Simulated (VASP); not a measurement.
# DyTe (Fm-3m) in VASP: a series of runs

One crystal, DyTe, is run at these levels: PBEsol+U, SCAN+rVV10+U, PBE; tasks: density of states, single point, equation of state.

Everything below comes from runs of VASP 6.6.1. Logs are shortened: lines on timing, memory, paths and dates and some standing lists are left out, and cuts for length are marked.

## (1) The structure

The structure is cubic, space group Fm-3m (No. 225). The conventional cell has a = 6.092 Å, b = 6.092 Å, c = 6.092 Å, α = 90.00°, β = 90.00°, γ = 90.00°. Around Dy (site symmetry m-3m) lie 6 Te at 3.05 Å. Te (site symmetry m-3m) is surrounded by 6 Dy at 3.05 Å.

## (2) Density of states, PBEsol+U, collinear spin, ferromagnetic start (volume scaled by 1.08)

DyTe.cif reads:

```cif
data_DyTe
_cell_length_a 6.25030408
_cell_length_b 6.25030408
_cell_length_c 6.25030408
_cell_angle_alpha 90.00000000
_cell_angle_beta 90.00000000
_cell_angle_gamma 90.00000000
_space_group_name_H-M_alt 'Fm-3m'
_space_group_name_Hall '-F 4 2 3'
_space_group_IT_number 225
loop_
_space_group_symop_operation_xyz
'x,y,z'
'-x,-y,-z'
'-y,x,z'
'y,-x,-z'
'-x,-y,z'
'x,y,-z'
'y,-x,z'
'-y,x,-z'
'x,-y,-z'
'-x,y,z'
'-y,-x,-z'
'y,x,z'
'-x,y,-z'
'x,-y,z'
'y,x,-z'
'-y,-x,z'
'z,x,y'
'-z,-x,-y'
'z,-y,x'
'-z,y,-x'
'z,-x,-y'
'-z,x,y'
'z,y,-x'
'-z,-y,x'
'-z,x,-y'
'z,-x,y'
'-z,-y,-x'
'z,y,x'
'-z,-x,y'
'z,x,-y'
'-z,y,x'
'z,-y,-x'
'y,z,x'
'-y,-z,-x'
'x,z,-y'
'-x,-z,y'
'-y,z,-x'
'y,-z,x'
'-x,z,y'
'x,-z,-y'
'-y,-z,x'
'y,z,-x'
'-x,-z,-y'
'x,z,y'
'y,-z,-x'
'-y,z,x'
'x,-z,y'
'-x,z,-y'
'x,y+1/2,z+1/2'
'-x,-y+1/2,-z+1/2'
'-y,x+1/2,z+1/2'
[... 62 lines left out ...]
'-z+1/2,-x,-y+1/2'
'z+1/2,-y,x+1/2'
'-z+1/2,y,-x+1/2'
'z+1/2,-x,-y+1/2'
'-z+1/2,x,y+1/2'
'z+1/2,y,-x+1/2'
'-z+1/2,-y,x+1/2'
'-z+1/2,x,-y+1/2'
'z+1/2,-x,y+1/2'
'-z+1/2,-y,-x+1/2'
'z+1/2,y,x+1/2'
'-z+1/2,-x,y+1/2'
'z+1/2,x,-y+1/2'
'-z+1/2,y,x+1/2'
'z+1/2,-y,-x+1/2'
'y+1/2,z,x+1/2'
'-y+1/2,-z,-x+1/2'
'x+1/2,z,-y+1/2'
'-x+1/2,-z,y+1/2'
'-y+1/2,z,-x+1/2'
'y+1/2,-z,x+1/2'
'-x+1/2,z,y+1/2'
'x+1/2,-z,-y+1/2'
'-y+1/2,-z,x+1/2'
'y+1/2,z,-x+1/2'
'-x+1/2,-z,-y+1/2'
'x+1/2,z,y+1/2'
'y+1/2,-z,-x+1/2'
'-y+1/2,z,x+1/2'
'x+1/2,-z,y+1/2'
'-x+1/2,z,-y+1/2'
'x+1/2,y+1/2,z'
'-x+1/2,-y+1/2,-z'
'-y+1/2,x+1/2,z'
'y+1/2,-x+1/2,-z'
'-x+1/2,-y+1/2,z'
'x+1/2,y+1/2,-z'
'y+1/2,-x+1/2,z'
'-y+1/2,x+1/2,-z'
'x+1/2,-y+1/2,-z'
'-x+1/2,y+1/2,z'
'-y+1/2,-x+1/2,-z'
'y+1/2,x+1/2,z'
'-x+1/2,y+1/2,-z'
'x+1/2,-y+1/2,z'
'y+1/2,x+1/2,-z'
'-y+1/2,-x+1/2,z'
'z+1/2,x+1/2,y'
'-z+1/2,-x+1/2,-y'
'z+1/2,-y+1/2,x'
'-z+1/2,y+1/2,-x'
'z+1/2,-x+1/2,-y'
'-z+1/2,x+1/2,y'
'z+1/2,y+1/2,-x'
'-z+1/2,-y+1/2,x'
'-z+1/2,x+1/2,-y'
'z+1/2,-x+1/2,y'
'-z+1/2,-y+1/2,-x'
'z+1/2,y+1/2,x'
'-z+1/2,-x+1/2,y'
'z+1/2,x+1/2,-y'
'-z+1/2,y+1/2,x'
'z+1/2,-y+1/2,-x'
'y+1/2,z+1/2,x'
'-y+1/2,-z+1/2,-x'
'x+1/2,z+1/2,-y'
'-x+1/2,-z+1/2,y'
'-y+1/2,z+1/2,-x'
'y+1/2,-z+1/2,x'
'-x+1/2,z+1/2,y'
'x+1/2,-z+1/2,-y'
'-y+1/2,-z+1/2,x'
'y+1/2,z+1/2,-x'
'-x+1/2,-z+1/2,-y'
'x+1/2,z+1/2,y'
'y+1/2,-z+1/2,-x'
'-y+1/2,z+1/2,x'
'x+1/2,-z+1/2,y'
'-x+1/2,z+1/2,-y'
loop_
_atom_site_label
_atom_site_type_symbol
_atom_site_symmetry_multiplicity
_atom_site_Wyckoff_symbol
_atom_site_fract_x
_atom_site_fract_y
_atom_site_fract_z
_atom_site_occupancy
Dy1 Dy 4 a 0.0000000000 0.0000000000 0.0000000000 1
Te1 Te 4 b 0.5000000000 0.0000000000 0.0000000000 1
```

POSCAR reads:

```
Dy Te
 1.0000000000000000
     6.2503040800000003    0.0000000000000000    0.0000000000000000
     0.0000000000000000    6.2503040800000003    0.0000000000000000
     0.0000000000000000    0.0000000000000000    6.2503040800000003
 Dy  Te 
   4   4
Cartesian
  0.0000000000000000  0.0000000000000000  0.0000000000000000
  0.0000000000000000  3.1251520400000001  3.1251520400000001
  3.1251520400000001  0.0000000000000000  3.1251520400000001
  3.1251520400000001  3.1251520400000001  0.0000000000000000
  3.1251520399999997  0.0000000000000000  0.0000000000000000
  0.0000000000000000  3.1251520399999997  0.0000000000000000
  0.0000000000000000  0.0000000000000000  3.1251520399999997
  3.1251520399999997  3.1251520400000001  3.1251520400000001
```

INCAR.step1 reads:

```
SYSTEM = DyTe
PREC = Accurate ; ENCUT = 600
EDIFF = 1E-7 ; ISMEAR = 0
SIGMA = 0.01 ; LREAL = .FALSE.
LASPH = .TRUE. ; NELM = 150
ALGO = Normal ; ISIF = 2
LWAVE = .FALSE. ; LCHARG = .TRUE.
ISPIN = 2 ; MAGMOM = 5 5 5 5 0 0 0 0
NUPDOWN = 3 ; LMAXMIX = 6
LDAU = .TRUE. ; LDAUTYPE = 2
LDAUL = 3 -1 ; LDAUU = 6 0
LDAUJ = 0 0 ; LDAUPRINT = 1
GGA = PS
```

KPOINTS.step1 reads:

```
regular mesh
0
G
  5 5 5
  0 0 0
```

INCAR.step2 reads:

```
SYSTEM = DyTe
PREC = Accurate ; ENCUT = 600
EDIFF = 1E-7 ; ISMEAR = -5
SIGMA = 0.01 ; LREAL = .FALSE.
LASPH = .TRUE. ; NELM = 150
ALGO = Normal ; ISIF = 2
LWAVE = .FALSE. ; LCHARG = .FALSE.
ISPIN = 2 ; MAGMOM = 5 5 5 5 0 0 0 0
LORBIT = 10 ; NUPDOWN = 3
LMAXMIX = 6 ; LDAU = .TRUE.
LDAUTYPE = 2 ; LDAUL = 3 -1
LDAUU = 6 0 ; LDAUJ = 0 0
LDAUPRINT = 1 ; GGA = PS
NEDOS = 1001 ; ICHARG = 11
```

KPOINTS.step2 reads:

```
regular mesh
0
G
  8 8 8
  0 0 0
```

Potentials or basis: VASP PAW PBE potentials, release 64 (Dy_3, Te), 4f in core.

Launch:

```console
> ase convert -i cif -o vasp DyTe.cif POSCAR
> cat potpaw_PBE.64/Dy_3/POTCAR potpaw_PBE.64/Te/POTCAR > POTCAR
> cp INCAR.step1 INCAR
> cp KPOINTS.step1 KPOINTS
> mpirun -np 1 vasp_std > vasp.out
> cp INCAR.step2 INCAR
> cp KPOINTS.step2 KPOINTS
> mpirun -np 1 vasp_std > vasp.out
```

OUTCAR:

```text
SYSTEM = DyTe
   PREC = Accurate
   ENCUT = 600
   EDIFF = 1E-7
   ISMEAR = -5
   LREAL = .FALSE.
   LASPH = .TRUE.
   NELM = 150
   ISIF = 2
   ISPIN = 2
   LORBIT = 10
   NUPDOWN = 3
   GGA = PS
   ICHARG = 11

 ion  position               nearest neighbor table
   1  0.000  0.000  0.000-   5 3.13   6 3.13   7 3.13   7 3.13   6 3.13   5 3.13
   2  0.000  0.500  0.500-   6 3.13   7 3.13   8 3.13   6 3.13   7 3.13   8 3.13
   3  0.500  0.000  0.500-   5 3.13   7 3.13   8 3.13   5 3.13   8 3.13   7 3.13
   4  0.500  0.500  0.000-   5 3.13   6 3.13   8 3.13   8 3.13   5 3.13   6 3.13
   5  0.500  0.000  0.000-   1 3.13   3 3.13   4 3.13   3 3.13   4 3.13   1 3.13
   6  0.000  0.500  0.000-   1 3.13   2 3.13   4 3.13   2 3.13   1 3.13   4 3.13
   7  0.000  0.000  0.500-   1 3.13   2 3.13   3 3.13   1 3.13   2 3.13   3 3.13
   8  0.500  0.500  0.500-   2 3.13   3 3.13   4 3.13   4 3.13   3 3.13   2 3.13

  LATTYP: Found a simple cubic cell.
 ALAT       =     6.2503040800

  Lattice vectors:

 A1 = (   6.2503040800,   0.0000000000,   0.0000000000)
 A2 = (   0.0000000000,   6.2503040800,   0.0000000000)
 A3 = (   0.0000000000,   0.0000000000,   6.2503040800)

Analysis of symmetry for initial positions (statically):
=====================================================================
 Subroutine PRICEL returns following result:

  LATTYP: Found a face centered cubic cell.
 ALAT       =     6.2503040800
[... 12 lines left out ...]
 Subroutine GETGRP returns: Found 48 space group operations
 (whereof 48 operations were pure point group operations)
 out of a pool of 48 trial point group operations.

The static configuration has the point symmetry O_h .

Analysis of symmetry for dynamics (positions and initial velocities):
=====================================================================
 Subroutine PRICEL returns following result:

  LATTYP: Found a face centered cubic cell.
 ALAT       =     6.2503040800
[... 12 lines left out ...]
 Subroutine GETGRP returns: Found 48 space group operations
 (whereof 48 operations were pure point group operations)
 out of a pool of 48 trial point group operations.

The dynamic configuration has the point symmetry O_h .

Analysis of structural, dynamic, and magnetic symmetry:
=====================================================================
 Subroutine PRICEL returns following result:

  LATTYP: Found a face centered cubic cell.
 ALAT       =     6.2503040800
[... 12 lines left out ...]
 Subroutine GETGRP returns: Found 48 space group operations
 (whereof 48 operations were pure point group operations)
 out of a pool of 48 trial point group operations.

[... 301 lines left out ...]
  o =  0.0000  v =  0.0000  0.0000  0.0000  0.0000  0.0000  0.0000  0.0000  0.0000  1.0000  0.0000  0.0000  0.0000  0.0000  0.0000      0.0000  0.0000  0.0000  0.0000  0.0000  0.0000  0.0000  0.0000  0.0000  0.0000  0.0000  0.0000  0.0000  0.0000
  o =  0.0000  v =  0.0000  0.0000  0.0000  0.0000  0.0000  0.0000  0.0000  0.0000  0.0000  1.0000  0.0000  0.0000  0.0000  0.0000      0.0000  0.0000  0.0000  0.0000  0.0000  0.0000  0.0000  0.0000  0.0000  0.0000  0.0000  0.0000  0.0000  0.0000
  o =  0.0000  v =  0.0000  0.0000  0.0000  0.0000  0.0000  0.0000  0.0000  0.0000  0.0000  0.0000  1.0000  0.0000  0.0000  0.0000      0.0000  0.0000  0.0000  0.0000  0.0000  0.0000  0.0000  0.0000  0.0000  0.0000  0.0000  0.0000  0.0000  0.0000
  o =  0.0000  v =  0.0000  0.0000  0.0000  0.0000  0.0000  0.0000  0.0000  0.0000  0.0000  0.0000  0.0000  1.0000  0.0000  0.0000      0.0000  0.0000  0.0000  0.0000  0.0000  0.0000  0.0000  0.0000  0.0000  0.0000  0.0000  0.0000  0.0000  0.0000
  o =  0.0000  v =  0.0000  0.0000  0.0000  0.0000  0.0000  0.0000  0.0000  0.0000  0.0000  0.0000  0.0000  0.0000  1.0000  0.0000      0.0000  0.0000  0.0000  0.0000  0.0000  0.0000  0.0000  0.0000  0.0000  0.0000  0.0000  0.0000  0.0000  0.0000
  o =  0.0000  v =  0.0000  0.0000  0.0000  0.0000  0.0000  0.0000  0.0000  0.0000  0.0000  0.0000  0.0000  0.0000  0.0000  1.0000      0.0000  0.0000  0.0000  0.0000  0.0000  0.0000  0.0000  0.0000  0.0000  0.0000  0.0000  0.0000  0.0000  0.0000

 number of electron      60.0000002 magnetization       2.9999959

 Free energy of the ion-electron system (eV)
  ---------------------------------------------------
  ext. energy  EPLUGINS =         0.00000000
  ---------------------------------------------------
  free energy    TOTEN  =       -43.57931119 eV

  energy without entropy =      -43.57931119  energy(sigma->0) =      -43.57931119

 E-fermi :   5.5774     XC(G=0):  -9.8428

 val. band max:        6.6498721205   @ k =   0.5000   0.1250   0.0000
 cond. band min:       5.4933660524   @ k =   0.5000   0.1250   0.0000
 fundamental gap:     -1.1565060681
 Fermi energy:         6.5364221921

 spin component 1

 k-point     1 :       0.0000    0.0000    0.0000
  band No.  band energies     occupation
      1     -18.6025      1.00000
      2     -18.6025      1.00000
      3     -18.6025      1.00000
      4     -18.5552      1.00000
      5     -18.5552      1.00000
      6     -18.5552      1.00000
[... 2153 lines left out ...]
     41       8.3685      0.00000
     42       8.3685      0.00000

 [... further k-points ...]

 [bands above 42 left out]

------------------------ aborting loop because EDIFF is reached ----------------------------------------

  FORCE on cell =-STRESS in cart. coord.  units (eV):
  Direction    XX          YY          ZZ          XY          YZ          ZX
  --------------------------------------------------------------------------------------
  -------------------------------------------------------------------------------------
  Total       -6.9099616     -6.9099616     -6.9099616     -0.0000000      0.0000000      0.0000000
  in kB      -45.3401318    -45.3401318    -45.3401318     -0.0000000      0.0000000      0.0000000
  external PRESSURE =     -45.3401318 kB  Pullay stress =       0.0000000 kB

 VOLUME and BASIS-vectors are now :
 -----------------------------------------------------------------------------
  energy-cutoff  :      600.00
  volume of cell :      244.18
      direct lattice vectors                 reciprocal lattice vectors
     6.250304080  0.000000000  0.000000000     0.159992216  0.000000000  0.000000000
     0.000000000  6.250304080  0.000000000     0.000000000  0.159992216  0.000000000
     0.000000000  0.000000000  6.250304080     0.000000000  0.000000000  0.159992216

 POSITION                                       TOTAL-FORCE (eV/Angst)
 -----------------------------------------------------------------------------------
      0.00000      0.00000      0.00000         0.000000     -0.000000     -0.000000
      0.00000      3.12515      3.12515        -0.000000      0.000000     -0.000000
      3.12515      0.00000      3.12515        -0.000000     -0.000000     -0.000000
      3.12515      3.12515      0.00000        -0.000000     -0.000000      0.000000
      3.12515      0.00000      0.00000         0.000000      0.000000      0.000000
      0.00000      3.12515      0.00000         0.000000      0.000000     -0.000000
      0.00000      0.00000      3.12515         0.000000      0.000000     -0.000000
      3.12515      3.12515      3.12515         0.000000      0.000000     -0.000000
 -----------------------------------------------------------------------------------
    total drift:                                0.000000      0.000000      0.000000

  FREE ENERGIE OF THE ION-ELECTRON SYSTEM (eV)
  ---------------------------------------------------
  free  energy   TOTEN  =       -43.5793111926 eV

  energy  without entropy=      -43.5793111926  energy(sigma->0) =      -43.57931119

 total charge

# of ion       s       p       d       tot
------------------------------------------
    1        0.248   6.390   1.152   7.790
    2        0.248   6.390   1.152   7.790
    3        0.248   6.390   1.152   7.790
    4        0.248   6.390   1.152   7.790
    5        1.336   2.102   0.039   3.477
    6        1.336   2.102   0.039   3.477
    7        1.336   2.102   0.039   3.477
    8        1.336   2.102   0.039   3.477
--------------------------------------------------
tot          6.336  33.967   4.765  45.067

 magnetization (x)

# of ion       s       p       d       tot
------------------------------------------
    1        0.021   0.013   0.365   0.400
    2        0.021   0.013   0.365   0.400
    3        0.021   0.013   0.365   0.400
    4        0.021   0.013   0.365   0.400
    5        0.001  -0.005   0.023   0.019
    6        0.001  -0.005   0.023   0.019
    7        0.001  -0.005   0.023   0.019
    8        0.001  -0.005   0.023   0.019
--------------------------------------------------
tot          0.088   0.034   1.552   1.674
```

Run time: 14 min. Hardware: 1 thread of Intel Xeon 6975P-C (Granite Rapids), shared host; peak memory 0.84 GiB.

What came out:

```yaml
Net_moment: 3.00 μB per cell
Site_moments: Dy +0.40; Te +0.02 μB
Valence_electrons_inside_the_program's_atomic_spheres: Dy 7.79; Te 3.48
```

Eigenvalues of the final occupation matrices:
```csv
site,spin,trace,eigenvalues
site 1 f,1,0.00,0.00 0.00 0.00 0.00 0.00 0.00 0.00
site 1 f,2,0.00,0.00 0.00 0.00 0.00 0.00 0.00 0.00
site 2 f,1,0.00,0.00 0.00 0.00 0.00 0.00 0.00 0.00
site 2 f,2,0.00,0.00 0.00 0.00 0.00 0.00 0.00 0.00
site 3 f,1,0.00,0.00 0.00 0.00 0.00 0.00 0.00 0.00
site 3 f,2,0.00,0.00 0.00 0.00 0.00 0.00 0.00 0.00
site 4 f,1,0.00,0.00 0.00 0.00 0.00 0.00 0.00 0.00
site 4 f,2,0.00,0.00 0.00 0.00 0.00 0.00 0.00 0.00
```

Caveat: the magnetic or orbital state may not be the lowest; the moment is held away from its start; U is put on an f shell that these potentials keep in the core, so it has next to no effect; the PAW data sets were made with another functional, which shifts forces and pressure a little; spin-orbit coupling is left out, which moves the levels of the heavy elements; the 4f electrons are frozen in the core as for a trivalent ion, so they carry no moment and show no levels; the total moment is fixed, so each spin has its own Fermi level. The state reached can hang on the start; a lower one may exist.

(Continued in part 2 of 6.)
